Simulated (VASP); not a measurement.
**Cr (bcc, two-atom cubic cell): computed properties**

Method: PBEsol GGA, VASP's PBE PAW potentials (set 64) (plane waves; VASP).

space group: Im-3m (229)
cell: a = 2.8072 Å, b = 2.8072 Å, c = 2.8072 Å, α = 90.00°, β = 90.00°, γ = 90.00°
volume per atom: 11.06 Å³/atom
band gap (over mesh and band path): none (metal, semimetal or under 0.01 eV)
Hill bulk modulus: 2880 kbar
Hill shear modulus: 124 GPa
Poisson's ratio: 0.312
density: 7.81 g/cm³
optical Γ-point spectrum of the two-atom cell (the zone-boundary H point of the one-atom bcc cell): 242 (×3) cm⁻¹
C11: 536 GPa
C12: 163 GPa
C44: 93.3 GPa

Space group Im-3m (No. 229); a = b = c = 2.8072 Å, α = β = γ = 90.00°

| atom | site | symmetry | x | y | z |
|---|---|---|---|---|---|
| Cr | 2a | m-3m | 0.0000 | 0.0000 | 0.0000 |

Measured: a 2.877 Å at 0 K (computed value off by -2.4 %), as given by H. Levämäki et al., Physical Review B (2014), arXiv:1402.3671 [corrected for temperature and zero-point phonon effects]. Finite-difference elastic constants of metals are sensitive to mesh and smearing; shear constants can be off by tens of GPa.

The two-atom cubic cell of bcc Cr can hold antiferromagnetic order, but the moments left after relaxation aren't given. The short lattice constant and high bulk modulus suggest that they are small or zero, so these values shouldn't be taken as those of antiferromagnetic Cr. It was relaxed first, which changed the volume by -7 %. Symmetry was kept, so distortions that lower it aren't found.
